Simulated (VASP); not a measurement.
# Gap, carriers and strain in PbO, part 4 of 11

Wanted: where the band edges of PbO lie, how heavy the carriers are and how strain moves the gap. The start is a cell from a database of measured crystal structures.

VASP 6.6.1, plane waves and PAW; the level of theory is named at each step.

So far, least gap on mesh and path (eV): step 3 (bands on a dense mesh, LDA) 1.24; step 5 (bands with spin-orbit coupling, LDA, spin-orbit coupling) 1.22.

The database entry behind the starting cell differs from later determinations by our own check (an axis about 0.4 % long against later determinations), so it need not match the best structure at ambient conditions.

**7. Dielectric tensor, Born charges and zone-centre modes**

This step: LDA; plane waves and PAW (Pb_d, O) (VASP 6.6.1).

Perturbation theory gives the screening, the Born charges and the zone-centre modes; it wants a tight threshold.

The input, INCAR:

```
SYSTEM = PbO
PREC = Accurate
ENCUT = 520
EDIFF = 1E-08
NELM = 100
ISMEAR = 0
SIGMA = 0.02
LREAL = .FALSE.
ALGO = Normal
GGA = CA
NBANDS = 26
LORBIT = 11
LWAVE = .FALSE.
LCHARG = .FALSE.
KPAR = 4
IBRION = 8
LEPSILON = .TRUE.
```

The input, POSCAR:

```
PbO
1.0
    3.9900000000      0.0000000000      0.0000000000
    0.0000000000      3.9900000000      0.0000000000
    0.0000000000      0.0000000000      5.0100000000
Pb O
2 2
Direct
    0.0000000000      0.5000000000      0.2333557641
    0.5000000000      0.0000000000      0.7666442359
    0.0000000000      0.0000000000      0.0000000000
    0.5000000000      0.5000000000      0.0000000000
```

The input, KPOINTS:

```
Automatic mesh
0
Gamma
10 10 8
0 0 0
```

Potentials, in the order of the species: Pb_d and O (LDA family, release 64).

Command:

```console
> mpirun -np 4 vasp_std
```

The log of the run:

```text
[... set-up lines as in an earlier step ...]
 entering main loop
       N       E                     dE             d eps       ncg     rms          rms(c)
DAV:   1     0.458040168950E+03    0.45804E+03   -0.19966E+04  5460   0.182E+03
DAV:   2     0.337494470620E+02   -0.42429E+03   -0.41223E+03  5624   0.467E+02
DAV:   3    -0.261243953972E+02   -0.59874E+02   -0.58455E+02  7096   0.190E+02
DAV:   4    -0.287457353365E+02   -0.26213E+01   -0.26100E+01  6400   0.412E+01
DAV:   5    -0.288185294267E+02   -0.72794E-01   -0.72730E-01  6748   0.737E+00    0.119E+01
DAV:   6    -0.246790746790E+02    0.41395E+01   -0.25744E+01  8162   0.424E+01    0.539E+00
DAV:   7    -0.244562057374E+02    0.22287E+00   -0.29575E+00  6952   0.129E+01    0.243E+00
DAV:   8    -0.244065717542E+02    0.49634E-01   -0.66510E-01  6086   0.544E+00    0.954E-01
DAV:   9    -0.243880980461E+02    0.18474E-01   -0.85716E-02  8726   0.256E+00    0.240E-01
DAV:  10    -0.243891133908E+02   -0.10153E-02   -0.13465E-02  6514   0.807E-01    0.892E-02
DAV:  11    -0.243888641155E+02    0.24928E-03   -0.22861E-03  9368   0.405E-01    0.638E-02
DAV:  12    -0.243888202952E+02    0.43820E-04   -0.21767E-04  8044   0.148E-01    0.374E-02
DAV:  13    -0.243888048143E+02    0.15481E-04   -0.95511E-05  8296   0.767E-02    0.537E-03
DAV:  14    -0.243888045967E+02    0.21765E-06   -0.60120E-06  8380   0.310E-02    0.397E-03
DAV:  15    -0.243888043327E+02    0.26401E-06   -0.10918E-06  8066   0.122E-02    0.623E-04
DAV:  16    -0.243888043347E+02   -0.20109E-08   -0.11495E-07  7016   0.287E-03    0.168E-04
DAV:  17    -0.243888043347E+02   -0.38199E-10   -0.42764E-09  2976   0.566E-04
   1 F= -.24388804E+02 E0= -.24388804E+02  d E =-.108462E-28
 Linear response reoptimize wavefunctions to high precision
DAV:   1    -0.243888043348E+02   -0.10004E-09   -0.10778E-09  3260   0.371E-04
DAV:   2    -0.243888043348E+02   -0.12733E-10   -0.28813E-10  2900   0.183E-04
 Linear response G [H, r] |phi>, progress :
  Direction:   1
       N       E                     dE             d eps       ncg     rms
RMM:   1    -0.142819340141E+03   -0.14282E+03    0.46517E+02  8149   0.184E+02
RMM:   2    -0.151320509343E+03   -0.85012E+01   -0.41264E+01  8577   0.488E+01
RMM:   3    -0.152210515545E+03   -0.89001E+00   -0.46677E+00  9046   0.167E+01
RMM:   4    -0.152283873395E+03   -0.73358E-01   -0.98548E-01  9474   0.667E+00
RMM:   5    -0.152321332744E+03   -0.37459E-01   -0.15593E-01  9301   0.243E+00
RMM:   6    -0.152324144018E+03   -0.28113E-02   -0.50926E-02  9596   0.125E+00
RMM:   7    -0.152324668147E+03   -0.52413E-03   -0.77725E-03  9744   0.451E-01
RMM:   8    -0.152324790291E+03   -0.12214E-03   -0.12220E-03  9657   0.152E-01
RMM:   9    -0.152324803565E+03   -0.13275E-04   -0.27153E-04  9565   0.702E-02
RMM:  10    -0.152324804024E+03   -0.45850E-06   -0.15334E-04  9933   0.340E-02
RMM:  11    -0.152324806720E+03   -0.26958E-05   -0.13782E-04  9863   0.183E-02
RMM:  12    -0.152324804362E+03    0.23575E-05   -0.81634E-05  9715   0.104E-02
RMM:  13    -0.152324804103E+03    0.25926E-06   -0.10313E-04  8709   0.545E-03
RMM:  14    -0.152324804598E+03   -0.49535E-06   -0.12315E-04  7867   0.342E-03
RMM:  15    -0.152324804585E+03    0.13522E-07   -0.13082E-04  7462   0.269E-03
RMM:  16    -0.152324804071E+03    0.51336E-06   -0.13734E-04  7158   0.232E-03
RMM:  17    -0.152324802453E+03    0.16187E-05   -0.48001E-05  6932   0.213E-03
RMM:  18    -0.152324803134E+03   -0.68164E-06    0.22704E-05  6829   0.206E-03
RMM:  19    -0.152324803281E+03   -0.14647E-06   -0.17030E-05  6666   0.200E-03
RMM:  20    -0.152324803426E+03   -0.14532E-06    0.16639E-07  6533   0.199E-03
 Linear response G [H, r] |phi>, progress :
  Direction:   2
       N       E                     dE             d eps       ncg     rms
RMM:   1    -0.158094232704E+03   -0.15809E+03    0.30311E+02  8199   0.179E+02
RMM:   2    -0.155836670370E+03    0.22576E+01   -0.38099E+01  8670   0.484E+01
RMM:   3    -0.156839573636E+03   -0.10029E+01   -0.38296E+00  9064   0.167E+01
RMM:   4    -0.156953686238E+03   -0.11411E+00   -0.96059E-01  9376   0.676E+00
RMM:   5    -0.156987217599E+03   -0.33531E-01   -0.17031E-01  9331   0.247E+00
RMM:   6    -0.156989574421E+03   -0.23568E-02   -0.49822E-02  9550   0.119E+00
RMM:   7    -0.156989923100E+03   -0.34868E-03   -0.91615E-03  9631   0.493E-01
RMM:   8    -0.156990062944E+03   -0.13984E-03   -0.12652E-03  9611   0.164E-01
RMM:   9    -0.156990072328E+03   -0.93834E-05   -0.23893E-04  9507   0.705E-02
RMM:  10    -0.156990074290E+03   -0.19625E-05   -0.15566E-04  9882   0.342E-02
RMM:  11    -0.156990077880E+03   -0.35894E-05   -0.12217E-04  9852   0.169E-02
RMM:  12    -0.156990074760E+03    0.31201E-05   -0.16404E-04  9565   0.921E-03
RMM:  13    -0.156990074922E+03   -0.16288E-06   -0.13167E-04  8475   0.549E-03
RMM:  14    -0.156990074304E+03    0.61843E-06   -0.12890E-04  7635   0.365E-03
RMM:  15    -0.156990074372E+03   -0.67850E-07   -0.74324E-05  7300   0.287E-03
RMM:  16    -0.156990073505E+03    0.86720E-06   -0.74443E-05  7130   0.250E-03
RMM:  17    -0.156990074536E+03   -0.10317E-05   -0.11622E-04  7017   0.236E-03
RMM:  18    -0.156990073783E+03    0.75378E-06   -0.30663E-05  6789   0.227E-03
RMM:  19    -0.156990074190E+03   -0.40734E-06    0.28354E-05  6762   0.224E-03
RMM:  20    -0.156990073762E+03    0.42771E-06   -0.44880E-05  6501   0.223E-03
 Linear response G [H, r] |phi>, progress :
  Direction:   3
       N       E                     dE             d eps       ncg     rms
 LRF_COMMUTATOR internal error: the vector H(1)-e(1) S(1) |phi(0)> is not orthog
 onal to |phi(0)> (1.197131169352050E-004,7.036038418561930E-015)
 LRF_COMMUTATOR internal error: the vector H(1)-e(1) S(1) |phi(0)> is not orthog
 onal to |phi(0)> (-1.197131170842525E-004,1.186550857568136E-015)
 LRF_COMMUTATOR internal error: the vector H(1)-e(1) S(1) |phi(0)> is not orthog
 onal to |phi(0)> (1.310526167314086E-004,3.499631140435611E-014)
 LRF_COMMUTATOR internal error: the vector H(1)-e(1) S(1) |phi(0)> is not orthog
 onal to |phi(0)> (-1.310526159448155E-004,-5.656933255160368E-015)
 LRF_COMMUTATOR internal error: the vector H(1)-e(1) S(1) |phi(0)> is not orthog
 onal to |phi(0)> (1.567555211137162E-004,2.155654127422579E-014)
 LRF_COMMUTATOR internal error: the vector H(1)-e(1) S(1) |phi(0)> is not orthog
 onal to |phi(0)> (-1.567555229973205E-004,1.084375644833102E-014)
 LRF_COMMUTATOR internal error: the vector H(1)-e(1) S(1) |phi(0)> is not orthog
 onal to |phi(0)> (-1.641908776559564E-004,3.123196146148643E-014)
 LRF_COMMUTATOR internal error: the vector H(1)-e(1) S(1) |phi(0)> is not orthog
 onal to |phi(0)> (1.641908763814204E-004,-8.614636781700824E-015)
[...]
RMM:   6    -0.119921214247E+01   -0.60651E-02    0.15220E-03  8627   0.349E-01    0.178E-02
RMM:   7    -0.119991034619E+01   -0.69820E-03    0.73248E-04  9166   0.155E-01    0.114E-02
RMM:   8    -0.119995906103E+01   -0.48715E-04    0.63156E-05  9187   0.640E-02    0.307E-03
RMM:   9    -0.119996227340E+01   -0.32124E-05   -0.78107E-06  9063   0.283E-02    0.121E-03
RMM:  10    -0.119997569653E+01   -0.13423E-04   -0.19644E-05  9664   0.113E-02    0.418E-04
RMM:  11    -0.119997455563E+01    0.11409E-05    0.16813E-07  9553   0.450E-03    0.192E-04
RMM:  12    -0.119997648936E+01   -0.19337E-05   -0.28245E-06  9380   0.173E-03    0.506E-05
RMM:  13    -0.119997478061E+01    0.17087E-05    0.21699E-07  9093   0.729E-04    0.274E-05
RMM:  14    -0.119997529177E+01   -0.51117E-06   -0.54026E-07  7312   0.331E-04    0.882E-06
 change of polarisation eV/A/(eV/A) component  3 :     0.008     0.246     2.257
 dielectric tensor                  component  3 :     0.017     0.559     6.121
 Linear response DOF=           4
 Linear response progress:
  Degree of freedom:   1/  4
       N       E                     dE             d eps       ncg     rms          rms(c)
RMM:   1    -0.332204555210E+00   -0.33220E+00   -0.91383E-02 18607   0.522E+00
RMM:   2    -0.334194597274E+00   -0.19900E-02   -0.22674E-02 19928   0.122E+00    0.624E-02
RMM:   3    -0.334260905279E+00   -0.66308E-04   -0.28482E-03 22339   0.398E-01    0.355E-02
RMM:   4    -0.333898663373E+00    0.36224E-03   -0.28181E-04 22528   0.151E-01    0.834E-03
RMM:   5    -0.333930670062E+00   -0.32007E-04   -0.55441E-05 22313   0.494E-02    0.436E-03
RMM:   6    -0.333942177415E+00   -0.11507E-04    0.12365E-05 22396   0.216E-02    0.165E-03
RMM:   7    -0.333959609275E+00   -0.17432E-04   -0.82498E-07 22957   0.914E-03    0.462E-04
RMM:   8    -0.333958987806E+00    0.62147E-06    0.66251E-07 22872   0.376E-03    0.875E-05
RMM:   9    -0.333959432149E+00   -0.44434E-06   -0.16838E-06 23032   0.146E-03    0.487E-05
RMM:  10    -0.333959693860E+00   -0.26171E-06   -0.40329E-07 22953   0.608E-04    0.223E-05
RMM:  11    -0.333959695871E+00   -0.20107E-08   -0.35069E-07 22955   0.302E-04    0.111E-05
RMM:  12    -0.333959496948E+00    0.19892E-06    0.22864E-07 23025   0.165E-04    0.229E-06
RMM:  13    -0.333959528955E+00   -0.32007E-07    0.17411E-08 23771   0.969E-05    0.140E-06
RMM:  14    -0.333959546589E+00   -0.17634E-07    0.95816E-08 24766   0.627E-05    0.536E-07
RMM:  15    -0.333959536854E+00    0.97353E-08    0.43841E-08 26171   0.444E-05    0.286E-07
 first order change of Fermi-energy  -0.47869E-01
 force on displaced ion       1 direction 1 :  -4.859   0.000  -0.000
 Born effective charge ion    1 direction 1 :   3.160   0.000   0.000
 Linear response progress:
  Degree of freedom:   2/  4
       N       E                     dE             d eps       ncg     rms          rms(c)
RMM:   1    -0.340093557903E+00   -0.34009E+00   -0.38956E-02  7772   0.537E+00
RMM:   2    -0.342772071269E+00   -0.26785E-02   -0.26279E-02  8544   0.122E+00    0.934E-02
RMM:   3    -0.342239199844E+00    0.53287E-03   -0.26455E-03  9243   0.404E-01    0.499E-02
RMM:   4    -0.341678709863E+00    0.56049E-03   -0.37783E-04  8872   0.174E-01    0.188E-02
RMM:   5    -0.341600116465E+00    0.78593E-04   -0.15156E-05  9552   0.689E-02    0.913E-03
RMM:   6    -0.341624891042E+00   -0.24775E-04    0.15089E-05  8981   0.311E-02    0.345E-03
RMM:   7    -0.341643002666E+00   -0.18112E-04   -0.53859E-06  9580   0.139E-02    0.122E-03
RMM:   8    -0.341647968441E+00   -0.49658E-05   -0.23316E-06  8530   0.634E-03    0.436E-04
RMM:   9    -0.341653485383E+00   -0.55169E-05    0.88571E-07  9582   0.270E-03    0.110E-04
RMM:  10    -0.341655479286E+00   -0.19939E-05   -0.81877E-07  9258   0.110E-03    0.588E-05
RMM:  11    -0.341655721266E+00   -0.24198E-06   -0.47449E-07  9325   0.563E-04    0.145E-05
RMM:  12    -0.341655745843E+00   -0.24577E-07   -0.26582E-07  9852   0.247E-04    0.105E-05
RMM:  13    -0.341655732069E+00    0.13774E-07   -0.21169E-07  9634   0.125E-04    0.401E-06
RMM:  14    -0.341655703945E+00    0.28124E-07   -0.74995E-08  9979   0.700E-05    0.282E-06
RMM:  15    -0.341655761793E+00   -0.57848E-07   -0.62247E-08  9141   0.474E-05    0.564E-07
RMM:  16    -0.341655727156E+00    0.34637E-07   -0.33993E-08  9778   0.363E-05    0.949E-07
RMM:  17    -0.341655742728E+00   -0.15572E-07   -0.13674E-09 10047   0.300E-05    0.313E-07
RMM:  18    -0.341655731009E+00    0.11719E-07   -0.25344E-09  9748   0.261E-05    0.937E-08
 first order change of Fermi-energy  -0.16385E+00
 force on displaced ion       1 direction 3 :   0.000   0.000 -12.331
 Born effective charge ion    1 direction 3 :   0.000   0.000   2.244
 Linear response progress:
  Degree of freedom:   3/  4
       N       E                     dE             d eps       ncg     rms          rms(c)
RMM:   1    -0.365818243600E+00   -0.36582E+00    0.35124E-01 28618   0.326E+00
RMM:   2    -0.359619502627E+00    0.61987E-02   -0.10635E-02 19145   0.808E-01    0.105E-01
RMM:   3    -0.360724931619E+00   -0.11054E-02   -0.21146E-03 21694   0.347E-01    0.565E-02
RMM:   4    -0.362114978281E+00   -0.13900E-02   -0.71423E-04 19446   0.171E-01    0.122E-02
RMM:   5    -0.361973042054E+00    0.14194E-03   -0.88357E-05 22813   0.717E-02    0.437E-03
RMM:   6    -0.361964925564E+00    0.81165E-05   -0.15128E-05 22961   0.262E-02    0.113E-03
RMM:   7    -0.361977737584E+00   -0.12812E-04   -0.30190E-06 23756   0.104E-02    0.619E-04
RMM:   8    -0.361972520708E+00    0.52169E-05   -0.12371E-07 23107   0.379E-03    0.185E-04
RMM:   9    -0.361973591462E+00   -0.10708E-05    0.41849E-08 24093   0.140E-03    0.113E-04
RMM:  10    -0.361974625341E+00   -0.10339E-05   -0.34730E-09 23664   0.585E-04    0.479E-05
RMM:  11    -0.361974362328E+00    0.26301E-06   -0.47778E-08 23739   0.256E-04    0.181E-05
RMM:  12    -0.361974261087E+00    0.10124E-06    0.13397E-09 24074   0.112E-04    0.684E-06
RMM:  13    -0.361974220248E+00    0.40840E-07   -0.17537E-08 24227   0.560E-05    0.116E-06
RMM:  14    -0.361974261656E+00   -0.41408E-07   -0.17114E-08 23008   0.321E-05    0.617E-07
RMM:  15    -0.361974234358E+00    0.27298E-07   -0.15656E-08 17320   0.230E-05    0.125E-07
RMM:  16    -0.361974275074E+00   -0.40716E-07   -0.15697E-08 14308   0.199E-05    0.987E-08
 first order change of Fermi-energy  -0.93532E-01
 force on displaced ion       3 direction 1 :  -6.583   0.000  -0.000
 Born effective charge ion    3 direction 1 :  -3.160   0.000  -0.000
 Linear response progress:
  Degree of freedom:   4/  4
       N       E                     dE             d eps       ncg     rms          rms(c)
RMM:   1    -0.368504810954E+00   -0.36850E+00    0.37139E-01 20426   0.323E+00
RMM:   2    -0.363592740813E+00    0.49121E-02   -0.97407E-03 13376   0.765E-01    0.981E-02
RMM:   3    -0.364516097086E+00   -0.92336E-03   -0.19891E-03 15480   0.340E-01    0.499E-02
RMM:   4    -0.365764900514E+00   -0.12488E-02   -0.85546E-04 14389   0.170E-01    0.106E-02
RMM:   5    -0.365621816548E+00    0.14308E-03   -0.97294E-05 15265   0.799E-02    0.425E-03
RMM:   6    -0.365614749938E+00    0.70666E-05   -0.18487E-05 16426   0.278E-02    0.160E-03
RMM:   7    -0.365638160609E+00   -0.23411E-04   -0.48341E-06 15662   0.121E-02    0.725E-04
RMM:   8    -0.365638014852E+00    0.14576E-06   -0.79127E-07 15922   0.450E-03    0.281E-04
RMM:   9    -0.365636121545E+00    0.18933E-05   -0.87164E-08 16544   0.174E-03    0.158E-04
RMM:  10    -0.365638138225E+00   -0.20167E-05    0.26985E-08 14632   0.886E-04    0.466E-05
RMM:  11    -0.365638032198E+00    0.10603E-06    0.41531E-08 16394   0.370E-04    0.143E-05
RMM:  12    -0.365638094419E+00   -0.62222E-07    0.37184E-09 16647   0.156E-04    0.671E-06
RMM:  13    -0.365638096770E+00   -0.23510E-08    0.43141E-09 17171   0.662E-05    0.235E-06
 first order change of Fermi-energy  -0.34535E-01
 force on displaced ion       3 direction 3 :   0.000   0.000  -7.761
 Born effective charge ion    3 direction 3 :   0.000   0.000  -2.245
 Born effective charges drift removed
 Linear response finished
```

The job ended after 30 min (4 MPI ranks of AMD EPYC 7R43, shared host; peak memory 4.3 GiB).

(Part 4 of 11 ends here.)

[Lines on the potential files, build, host, timing and source positions are cut from VASP's logs without a mark.]

[Logs are printed without paths, hosts, clocks, repeated set-up lines and the standing remarks that a program may print on its own settings, such as how far it seeks lower states.]

[Hosts, paths, dates, database ids (printed as entryN), source tags and the programs' standing remarks are cut or masked in the printed files.]

[In band tables of VASP the shares of atoms and orbitals are scaled to a sum of 1 inside the atoms' spheres.]
